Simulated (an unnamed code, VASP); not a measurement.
# Cr2CoO4 (Fd-3m): VASP beside the unnamed code, part 2 of 2

Wanted: the spread between two codes on one cell, functional and k mesh. The cell is taken from a series of runs on this material, whose earlier steps may have relaxed, scaled, displaced or heated it; both programs get it as it stands.

VASP 6.6.1 and the unnamed code.

So far: Set-up; the unnamed code: relaxation of cell and atoms, PBEsol, DFT+U.

## Step 3: VASP: relaxation of cell and atoms, PBEsol, DFT+U

Level of this step: PBEsol, DFT+U (Cr d 4 eV, Co d 4 eV), spin-polarised from an antiferromagnetic start; plane waves and PAW (Cr_pv, Co, O) (VASP).

The same cell, functional and mesh now go to VASP, with its own data sets.

Lines of VASP's logs that name or quote its potential files are left out.

INCAR reads:

```
SYSTEM = Cr2CoO4
PREC = Accurate
ENCUT = 600
EDIFF = 1E-07
NELM = 200
ISMEAR = 0
SIGMA = 0.01
LREAL = .FALSE.
ALGO = Normal
GGA = PS
NBANDS = 78
ISPIN = 2
MAGMOM = 2.46 -2.46 2.46 -2.46 2.45 -2.45 -0.05 0.05 0.05 0.02 -0.02 -0.05 0.02 -0.02
LDAU = .TRUE.
LDAUTYPE = 2
LDAUL = 2 2 -1
LDAUU = 4 4 0
LDAUJ = 0 0 0
LDAUPRINT = 1
LASPH = .TRUE.
LMAXMIX = 4
LORBIT = 11
LWAVE = .FALSE.
LCHARG = .FALSE.
ISIF = 3
NUPDOWN = 0
IBRION = 2
NSW = 80
EDIFFG = -0.005
GGA_COMPAT = .FALSE.
NELMIN = 4
KPAR = 4
```

POSCAR reads:

```
Cr2CoO4
1.0
    0.0000000000      4.1734740000      4.1734740000
    4.1734740000      0.0000000000      4.1734740000
    4.1734740000      4.1734740000      0.0000000000
Cr Co O
4 2 8
Direct
    0.1249558521      0.1249558521      0.1249558521
    0.6250188692      0.1249558521      0.1249558521
    0.1249558521      0.1249558521      0.6250188692
    0.1249558521      0.6250188692      0.1249558521
    0.4999432128      0.4999432128      0.4999432128
    0.7499747213      0.7499747213      0.7499747213
    0.8863119789      0.3409629484      0.8863119789
    0.3636059551      0.3636059551      0.9089549857
    0.3636059551      0.3636059551      0.3636059551
    0.9089549857      0.3636059551      0.3636059551
    0.8863119789      0.8863119789      0.8863119789
    0.3409629484      0.8863119789      0.8863119789
    0.3636059551      0.9089549857      0.3636059551
    0.8863119789      0.8863119789      0.3409629484
```

KPOINTS reads:

```
Automatic mesh
0
Gamma
6 6 6
0 0 0
```

PAW data sets: Cr_pv, Co and O (PBE family, release 64).

Command:

```console
$ mpirun -np 4 vasp_std
```

Numbers of over 12 decimals in the logs are rounded to 6 here.

Output:

```text
[banner, memory and clock lines left out]
running    4 mpi-ranks, on    1 nodes
 distrk:  each k-point on    1 cores,    4 groups
 distr:  one band on    1 cores,    1 groups

 POSCAR found type information on POSCAR CrCoO
 POSCAR found :  3 types and      14 ions
|                                                                             |
|               ----> ADVICE to this user running VASP <----                  |
|                                                                             |
|     You enforced a specific xc type in the INCAR file but a different       |
|     [... a line on the potential file left out ...]
|     I HOPE YOU KNOW WHAT YOU ARE DOING!                                     |
|                                                                             |

 LDA part: xc-table for (Slater+PW92), standard interpolation
 POSCAR, INCAR and KPOINTS ok, starting setup
 FFT: planning ... GRIDC
 FFT: planning ... GRID_SOFT
 FFT: planning ... GRID
 WAVECAR not read
 entering main loop
       N       E                     dE             d eps       ncg     rms          rms(c)
DAV:   1     0.168966093056E+04    0.16897E+04   -0.62482E+04 21224   0.190E+03
DAV:   2     0.149544592843E+03   -0.15401E+04   -0.14222E+04 21260   0.543E+02
DAV:   3    -0.101904537140E+03   -0.25145E+03   -0.23328E+03 23424   0.221E+02
DAV:   4    -0.119691567190E+03   -0.17787E+02   -0.17274E+02 24456   0.583E+01
DAV:   5    -0.120220139441E+03   -0.52857E+00   -0.52574E+00 26630   0.107E+01    0.484E+01
DAV:   6    -0.109239195812E+03    0.10981E+02   -0.16095E+02 25338   0.864E+01    0.376E+01
DAV:   7    -0.108214957543E+03    0.10242E+01   -0.24760E+01 22552   0.501E+01    0.215E+01
DAV:   8    -0.109011495964E+03   -0.79654E+00   -0.55398E+00 28798   0.127E+01    0.123E+01
DAV:   9    -0.109120295287E+03   -0.10880E+00   -0.71508E-01 30602   0.103E+01    0.359E+00
DAV:  10    -0.109163760331E+03   -0.43465E-01   -0.32982E-01 27726   0.328E+00    0.952E-01
DAV:  11    -0.109164327729E+03   -0.56740E-03   -0.24411E-02 29112   0.189E+00    0.447E-01
DAV:  12    -0.109165867056E+03   -0.15393E-02   -0.68738E-03 26358   0.527E-01    0.264E-01
DAV:  13    -0.109166480555E+03   -0.61350E-03   -0.11795E-03 26964   0.265E-01    0.128E-01
DAV:  14    -0.109166599114E+03   -0.11856E-03   -0.47633E-04 27378   0.222E-01    0.471E-02
DAV:  15    -0.109166631961E+03   -0.32847E-04   -0.98501E-05 25932   0.656E-02    0.255E-02
DAV:  16    -0.109166649049E+03   -0.17088E-04   -0.22655E-05 29800   0.396E-02    0.167E-02
DAV:  17    -0.109166657414E+03   -0.83658E-05   -0.17483E-05 30982   0.305E-02    0.101E-02
DAV:  18    -0.109166659770E+03   -0.23556E-05   -0.48113E-06 28730   0.157E-02    0.571E-03
DAV:  19    -0.109166660691E+03   -0.92147E-06   -0.28878E-06 30124   0.113E-02    0.312E-03
DAV:  20    -0.109166660881E+03   -0.18914E-06   -0.57019E-07 23826   0.536E-03    0.171E-03
DAV:  21    -0.109166660951E+03   -0.70544E-07   -0.31902E-07 18918   0.292E-03
   1 F= -.10916666E+03 E0= -.10916666E+03  d E =-.109167E+03  mag=     0.0000
[... from here on, the cycles between the ionic steps are left out ...]
   2 F= -.10917352E+03 E0= -.10917352E+03  d E =-.685441E-02  mag=    -0.0000
   5 F= -.10918277E+03 E0= -.10918277E+03  d E =-.184680E-02  mag=     0.0000
   6 F= -.10918338E+03 E0= -.10918338E+03  d E =-.605458E-03  mag=     0.0000
   7 F= -.10918453E+03 E0= -.10918453E+03  d E =-.176155E-02  mag=    -0.0000
   8 F= -.10918393E+03 E0= -.10918393E+03  d E =-.115606E-02  mag=    -0.0000
   9 F= -.10918480E+03 E0= -.10918480E+03  d E =-.203015E-02  mag=    -0.0000
  10 F= -.10918508E+03 E0= -.10918508E+03  d E =-.274216E-03  mag=    -0.0000
  11 F= -.10918511E+03 E0= -.10918511E+03  d E =-.302724E-03  mag=    -0.0000
  12 F= -.10918512E+03 E0= -.10918512E+03  d E =-.119926E-04  mag=    -0.0000
  13 F= -.10918512E+03 E0= -.10918512E+03  d E =-.126041E-04  mag=    -0.0000
 curvature:  -0.27 expect dE=-0.181E-05 dE for cont linesearch -0.250E-06
 ZBRENT: interpolating
 opt :   0.7543  next Energy=  -109.185119 (dE=-0.130E-04)
 bond charge predicted
       N       E                     dE             d eps       ncg     rms          rms(c)
DAV:   1    -0.109185117297E+03    0.14359E-05   -0.10930E-04 26398   0.109E-01    0.771E-03
DAV:   2    -0.109185118959E+03   -0.16618E-05   -0.15523E-05 21392   0.209E-02    0.554E-03
DAV:   3    -0.109185119025E+03   -0.66599E-07   -0.67632E-07 22602   0.553E-03    0.251E-03
DAV:   4    -0.109185118974E+03    0.51148E-07   -0.86021E-08 11282   0.218E-03
  14 F= -.10918512E+03 E0= -.10918512E+03  d E =-.128681E-04  mag=    -0.0000
 curvature:  -0.40 expect dE=-0.149E-05 dE for cont linesearch -0.490E-09
 trial: gam= 0.22537 g(F)=  0.336E-05 g(S)=  0.385E-06 ort =-0.149E-06 (trialstep = 0.996E+00)
 search vector abs. value=  0.460E-05
 reached required accuracy - stopping structural energy minimisation
```

Hardware: 4 MPI ranks of Intel Xeon Platinum 8488C (Sapphire Rapids), shared host.

OUTCAR, selected parts (step 3):

```text
ion  position               nearest neighbor table
   1  0.125  0.125  0.125-   7 2.00  12 2.00  14 2.00   8 2.00  13 2.00  10 2.00   2 2.95   3 2.95
                             4 2.95   2 2.95   4 2.95   3 2.95
   2  0.625  0.125  0.125-  11 2.00   7 2.00  14 2.00   9 2.00  13 2.00   8 2.00   1 2.95   3 2.95
                             4 2.95   4 2.95   3 2.95   1 2.95
   3  0.125  0.125  0.625-  11 2.00   7 2.00  12 2.00   9 2.00  10 2.00  13 2.00   1 2.95   2 2.95
                             4 2.95   4 2.95   2 2.95   1 2.95
   4  0.125  0.625  0.125-  11 2.00  12 2.00  14 2.00   9 2.00  10 2.00   8 2.00   1 2.95   2 2.95
                             3 2.95   2 2.95   3 2.95   1 2.95
   5  0.500  0.500  0.500-   8 1.97  10 1.97  13 1.97   9 1.97
   6  0.750  0.750  0.750-  11 1.97  14 1.97  12 1.97   7 1.97
   7  0.886  0.341  0.886-   6 1.97   1 2.00   3 2.00   2 2.00
   8  0.364  0.364  0.909-   5 1.97   1 2.00   4 2.00   2 2.00
   9  0.364  0.364  0.364-   5 1.97   3 2.00   4 2.00   2 2.00
  10  0.909  0.364  0.364-   5 1.97   1 2.00   4 2.00   3 2.00
  11  0.886  0.886  0.886-   6 1.97   3 2.00   4 2.00   2 2.00
  12  0.341  0.886  0.886-   6 1.97   1 2.00   4 2.00   3 2.00
  13  0.364  0.909  0.364-   5 1.97   1 2.00   3 2.00   2 2.00
  14  0.886  0.886  0.341-   6 1.97   1 2.00   4 2.00   2 2.00

  LATTYP: Found a face centered cubic cell.
 ALAT       =     8.3469480000

 Subroutine GETGRP returns: Found  6 space group operations
 (whereof  6 operations were pure point group operations)

The static configuration has the point symmetry C_3v.

 Found     68 irreducible k-points:

   k-points           NKPTS =     68   k-points in BZ     NKDIM =     68   number of bands    NBANDS=     78

   dimension x,y,z NGX =    48 NGY =   48 NGZ =   48
   dimension x,y,z NGXF=    96 NGYF=   96 NGZF=   96

   ENCUT  =  600.0 eV  44.10 Ry    6.64 a.u.  11.79 11.79 11.79*2*pi/ulx,y,z

   NELECT =     114.0000    total number of electrons

 k-points in reciprocal lattice and weights: Automatic mesh
   0.00000000  0.00000000  0.00000000       0.005
   0.16666667  0.00000000  0.00000000       0.019
   0.00000000  0.00000000  0.16666667       0.009
   0.16666667  0.16666667  0.16666667       0.009
   0.33333333  0.00000000  0.00000000       0.019
   0.00000000  0.00000000  0.33333333       0.009
   0.33333333  0.33333333  0.33333333       0.009
   0.50000000  0.00000000  0.00000000       0.009
   0.00000000  0.00000000  0.50000000       0.005
[...]
o =  0.9914  v =  0.0000  0.0000  0.0000  0.0000  0.0000  0.9990 -0.0007 -0.0438 -0.0007  0.0000      0.0000  0.0000  0.0000  0.0000  0.0000  0.0000  0.0000  0.0000  0.0000  0.0000

 average (electrostatic) potential at core
       1 -70.2371       2 -70.2368       3 -70.2368       4 -70.2368       5 -82.2673
       6 -82.2668       7 -69.0633       8 -69.0638       9 -69.0635      10 -69.0455
      11 -69.0446      12 -69.0633      13 -69.0455      14 -69.0451

 E-fermi :   5.3076

 spin component 1
 k-point     1 :       0.0000    0.0000    0.0000
  band No.  band energies     occupation
    ...
     53       4.4557      1.00000
     54       4.4779      1.00000
     55       4.5851      1.00000
     56       4.5977      1.00000
     57       4.6239      1.00000
     58       8.6119      0.00000
     59       8.6737      0.00000
     60       8.7993      0.00000
     61       9.0098      0.00000
     62       9.2512      0.00000
    ...

 k-point     2 :       0.1667    0.0000    0.0000
  band No.  band energies     occupation
    ...
     53       4.3626      1.00000
     54       4.4673      1.00000
     55       4.6037      1.00000
     56       4.7452      1.00000
     57       4.7824      1.00000
     58       8.5516      0.00000
     59       8.6792      0.00000
     60       8.7554      0.00000
     61       9.0798      0.00000
     62       9.1329      0.00000
    ...

 k-point     3 :       0.0000    0.0000    0.1667
  band No.  band energies     occupation
    ...
     53       4.3733      1.00000
     54       4.4467      1.00000
     55       4.5443      1.00000
     56       4.7634      1.00000
     57       4.8101      1.00000
     58       8.5859      0.00000
     59       8.6513      0.00000
     60       8.6957      0.00000
     61       8.9450      0.00000
     62       9.1961      0.00000
    ...

 k-point     4 :       0.1667    0.1667    0.1667
  band No.  band energies     occupation
    ...
     53       4.3732      1.00000
     54       4.4468      1.00000
     55       4.5443      1.00000
     56       4.7633      1.00000
     57       4.8101      1.00000
     58       8.5859      0.00000
     59       8.6513      0.00000
     60       8.6956      0.00000
     61       8.9451      0.00000
     62       9.1962      0.00000
    ...

 k-point     5 :       0.3333    0.0000    0.0000
  band No.  band energies     occupation
    ...
     53       4.4422      1.00000
     54       4.4672      1.00000
     55       4.6309      1.00000
     56       4.8973      1.00000
     57       4.9152      1.00000
     58       8.4832      0.00000
     59       8.6517      0.00000
     60       8.6978      0.00000
     61       8.9457      0.00000
     62       9.1047      0.00000
    ...

 k-point     6 :       0.0000    0.0000    0.3333
  band No.  band energies     occupation
    ...
     53       4.3993      1.00000
     54       4.5034      1.00000
     55       4.6077      1.00000
     56       4.9731      1.00000
     57       5.0113      1.00000
     58       8.5081      0.00000
     59       8.5675      0.00000
     60       8.6256      0.00000
     61       8.8645      0.00000
     62       9.0703      0.00000
    ...

  Total       -0.0060454     -0.0060454     -0.0058905     -0.0007405     -0.0008577     -0.0008573
  in kB       -0.0664016     -0.0664016     -0.0647003     -0.0081340     -0.0094204     -0.0094169
  external PRESSURE =      -0.0658345 kB  Pullay stress =       0.0000000 kB

  energy-cutoff  :      600.00
  volume of cell :      145.87
      direct lattice vectors                 reciprocal lattice vectors
     0.000017726  4.190564748  4.153203287    -0.119316496  0.119315834  0.120389336
     4.190564748  0.000017726  4.153203287     0.119315834 -0.119316496  0.120389336
     4.190558371  4.190558371  0.000023020     0.119316173  0.119316173 -0.120390028

 POSITION                                       TOTAL-FORCE (eV/Angst)
 -----------------------------------------------------------------------------------
      1.04626      1.04626      1.03701        -0.002053     -0.002053     -0.000212
      1.04847      3.14149      3.11356        -0.000568      0.000345      0.001781
      3.14367      3.14367      1.03703         0.002144      0.002144     -0.000580
      3.14149      1.04847      3.11356         0.000345     -0.000568      0.001781
      4.19034      4.19034      4.14926        -0.000426     -0.000426      0.003216
      6.28547      6.28547      6.22572         0.000339      0.000339      0.003969
      5.14250      7.42853      5.11710         0.000172      0.000391     -0.001171
      5.33331      5.33331      3.04054        -0.000713     -0.000713     -0.001269
      3.04730      3.04730      3.04058        -0.000056     -0.000056     -0.001463
      3.04775      5.33282      5.26819         0.000020     -0.000603     -0.001839
      7.42799      7.42799      7.34469         0.000876      0.000876     -0.000380
      7.42853      5.14250      5.11710         0.000391      0.000172     -0.001171
      5.33282      3.04775      5.26819        -0.000603      0.000020     -0.001839
      5.14299      5.14299      7.34473         0.000132      0.000132     -0.000823
 -----------------------------------------------------------------------------------
    total drift:                               -0.000020     -0.000020      0.000088

  FREE ENERGIE OF THE ION-ELECTRON SYSTEM (eV)
  ---------------------------------------------------
  free  energy   TOTEN  =      -109.1851189742 eV

  energy  without entropy=     -109.1851189742  energy(sigma->0) =     -109.18511897

 reached required accuracy - stopping structural energy minimisation

 total charge
# of ion       s       p       d       tot
------------------------------------------
    1        0.303   6.358   4.016  10.677
    2        0.303   6.358   4.016  10.677
    3        0.303   6.358   4.016  10.677
    4        0.303   6.358   4.016  10.677
    5        0.346   0.429   7.147   7.922
    6        0.346   0.429   7.147   7.922
    7        1.543   3.498   0.000   5.041
    8        1.543   3.498   0.000   5.041
    9        1.543   3.498   0.000   5.041
   10        1.543   3.497   0.000   5.040
   11        1.543   3.497   0.000   5.040
   12        1.543   3.498   0.000   5.041
   13        1.543   3.497   0.000   5.040
   14        1.543   3.497   0.000   5.040
--------------------------------------------------
tot         14.246  54.274  30.359  98.878

 magnetization (x)
# of ion       s       p       d       tot
------------------------------------------
    1        0.016   0.028   2.881   2.925
    2       -0.016  -0.028  -2.881  -2.925
    3        0.016   0.028   2.881   2.925
    4       -0.016  -0.028  -2.881  -2.925
    5        0.015   0.045   2.643   2.703
    6       -0.015  -0.045  -2.643  -2.703
    7       -0.004  -0.038   0.000  -0.042
    8        0.004   0.038   0.000   0.042
    9        0.004   0.038   0.000   0.042
   10        0.002   0.018   0.000   0.020
   11       -0.002  -0.018   0.000  -0.020
   12       -0.004  -0.038   0.000  -0.042
   13        0.002   0.018   0.000   0.020
   14       -0.002  -0.018   0.000  -0.020
--------------------------------------------------
tot          0.000  -0.000   0.000   0.000

[... 6 further parts left out ...]
```

CONTCAR:

```
Cr2CoO4
   1.00000000000000
     0.0000177257409638    4.1905647476381267    4.1532032867498172
     4.1905647476381267    0.0000177257409638    4.1532032867498172
     4.1905583711466372    4.1905583711466372    0.0000230201431476
  Cr              Co              O
     4     2     8
Direct
     0.1248436947331526    0.1248436947331526    0.1248256057384852
     0.6245693434629184    0.1251069239024474    0.1250877003376101
     0.1248458127379380    0.1248458127379380    0.6253337628167371
     0.1251069239024474    0.6245693434629184    0.1250877003376101
     0.4995242449022980    0.4995242449022980    0.5004200104635480
     0.7495060548071305    0.7495060548071305    0.7504025733301416
     0.8888001059606628    0.3432794207450702    0.8838786114220241
     0.3660452744757092    0.3660452744757092    0.9066499070888344
     0.3660518925934000    0.3660518925934000    0.3611283054134241
     0.9068764419782295    0.3615854561002398    0.3657003327102998
     0.8842179209355853    0.8842179209355853    0.8883311910032857
     0.3432794207450702    0.8888001059606628    0.8838786114220241
     0.3615854561002398    0.9068764419782295    0.3657003327102998
     0.8842235083652011    0.8842235083652011    0.3430514509056589
```

The magnetic state follows from one typed start and may not be the lowest. The gap is read on the k-mesh alone, so it is an upper bound where the band edges lie off the mesh. The PAW data sets were made with PBE, which is usual practice but a small mismatch for other functionals. The run keeps the 2 symmetry operations of its start, so it cannot find a distortion of lower symmetry.

## Step 4: Comparison

Known differences besides the potentials themselves: VASP starts from the moments at which the unnamed code ended; U acts on the PAW sphere in VASP and on atomic orbitals in the unnamed code, so only states and trends compare; fixed occupations in the unnamed code, narrow Gaussian smearing in VASP; the data sets hold 138 valence electrons in the unnamed code (on its PAW soft_1 files) and 114 in VASP; the cutoff is 420 eV in the unnamed code and 600 eV in VASP; the unnamed code makes its cores anew for this functional, VASP keeps those of its PBE data sets; site moments are counted in spheres of each program's own size. Total energies have different zeros and are not compared.

Compared:

| quantity | unnamed code | VASP | difference |
| --- | --- | --- | --- |
| volume (Å³) | 145.55 | 145.87 | -0.21 % |
| edge a after relaxation, in the typed setting (Å) | 5.897 | 5.900 | -0.06 % |
| edge c after relaxation, in the typed setting (Å) | 5.920 | 5.926 | -0.10 % |
| moment on Cr1 (μB) | 2.46 | 2.92 | -0.46 |
| moment on Cr2 (μB) | -2.46 | -2.92 | +0.46 |
| moment on Cr3 (μB) | 2.46 | 2.92 | -0.46 |
| moment on Cr4 (μB) | -2.46 | -2.92 | +0.46 |
| moment on Co5 (μB) | 2.45 | 2.70 | -0.25 |
| moment on Co6 (μB) | -2.45 | -2.70 | +0.25 |

## Step 5: Summary of results

| Item | Value |
| --- | --- |
| difference in volume (relaxation of cell and atoms, PBEsol, DFT+U) | -0.21 % |

**Reading.** The difference in volume is -0.21 % (relaxation of cell and atoms, PBEsol, DFT+U). The data sets hold unlike numbers of valence electrons (138 in the unnamed code and 114 in VASP), so part of the differences may come from the potentials. How closely two codes agree says nothing of how well the functional describes the real material.

[Lines on the potential files, build, host, timing and source positions are cut from VASP's logs without a mark.]

[Logs are printed without paths, hosts, clocks, repeated set-up lines and the standing remarks that a program may print on its own settings, such as how far it seeks lower states.]

[Hosts, paths, dates, database ids (printed as entryN), source tags and the programs' standing remarks are cut or masked in the printed files.]

[VASP runs that did not converge can be left out without a line of their own.]
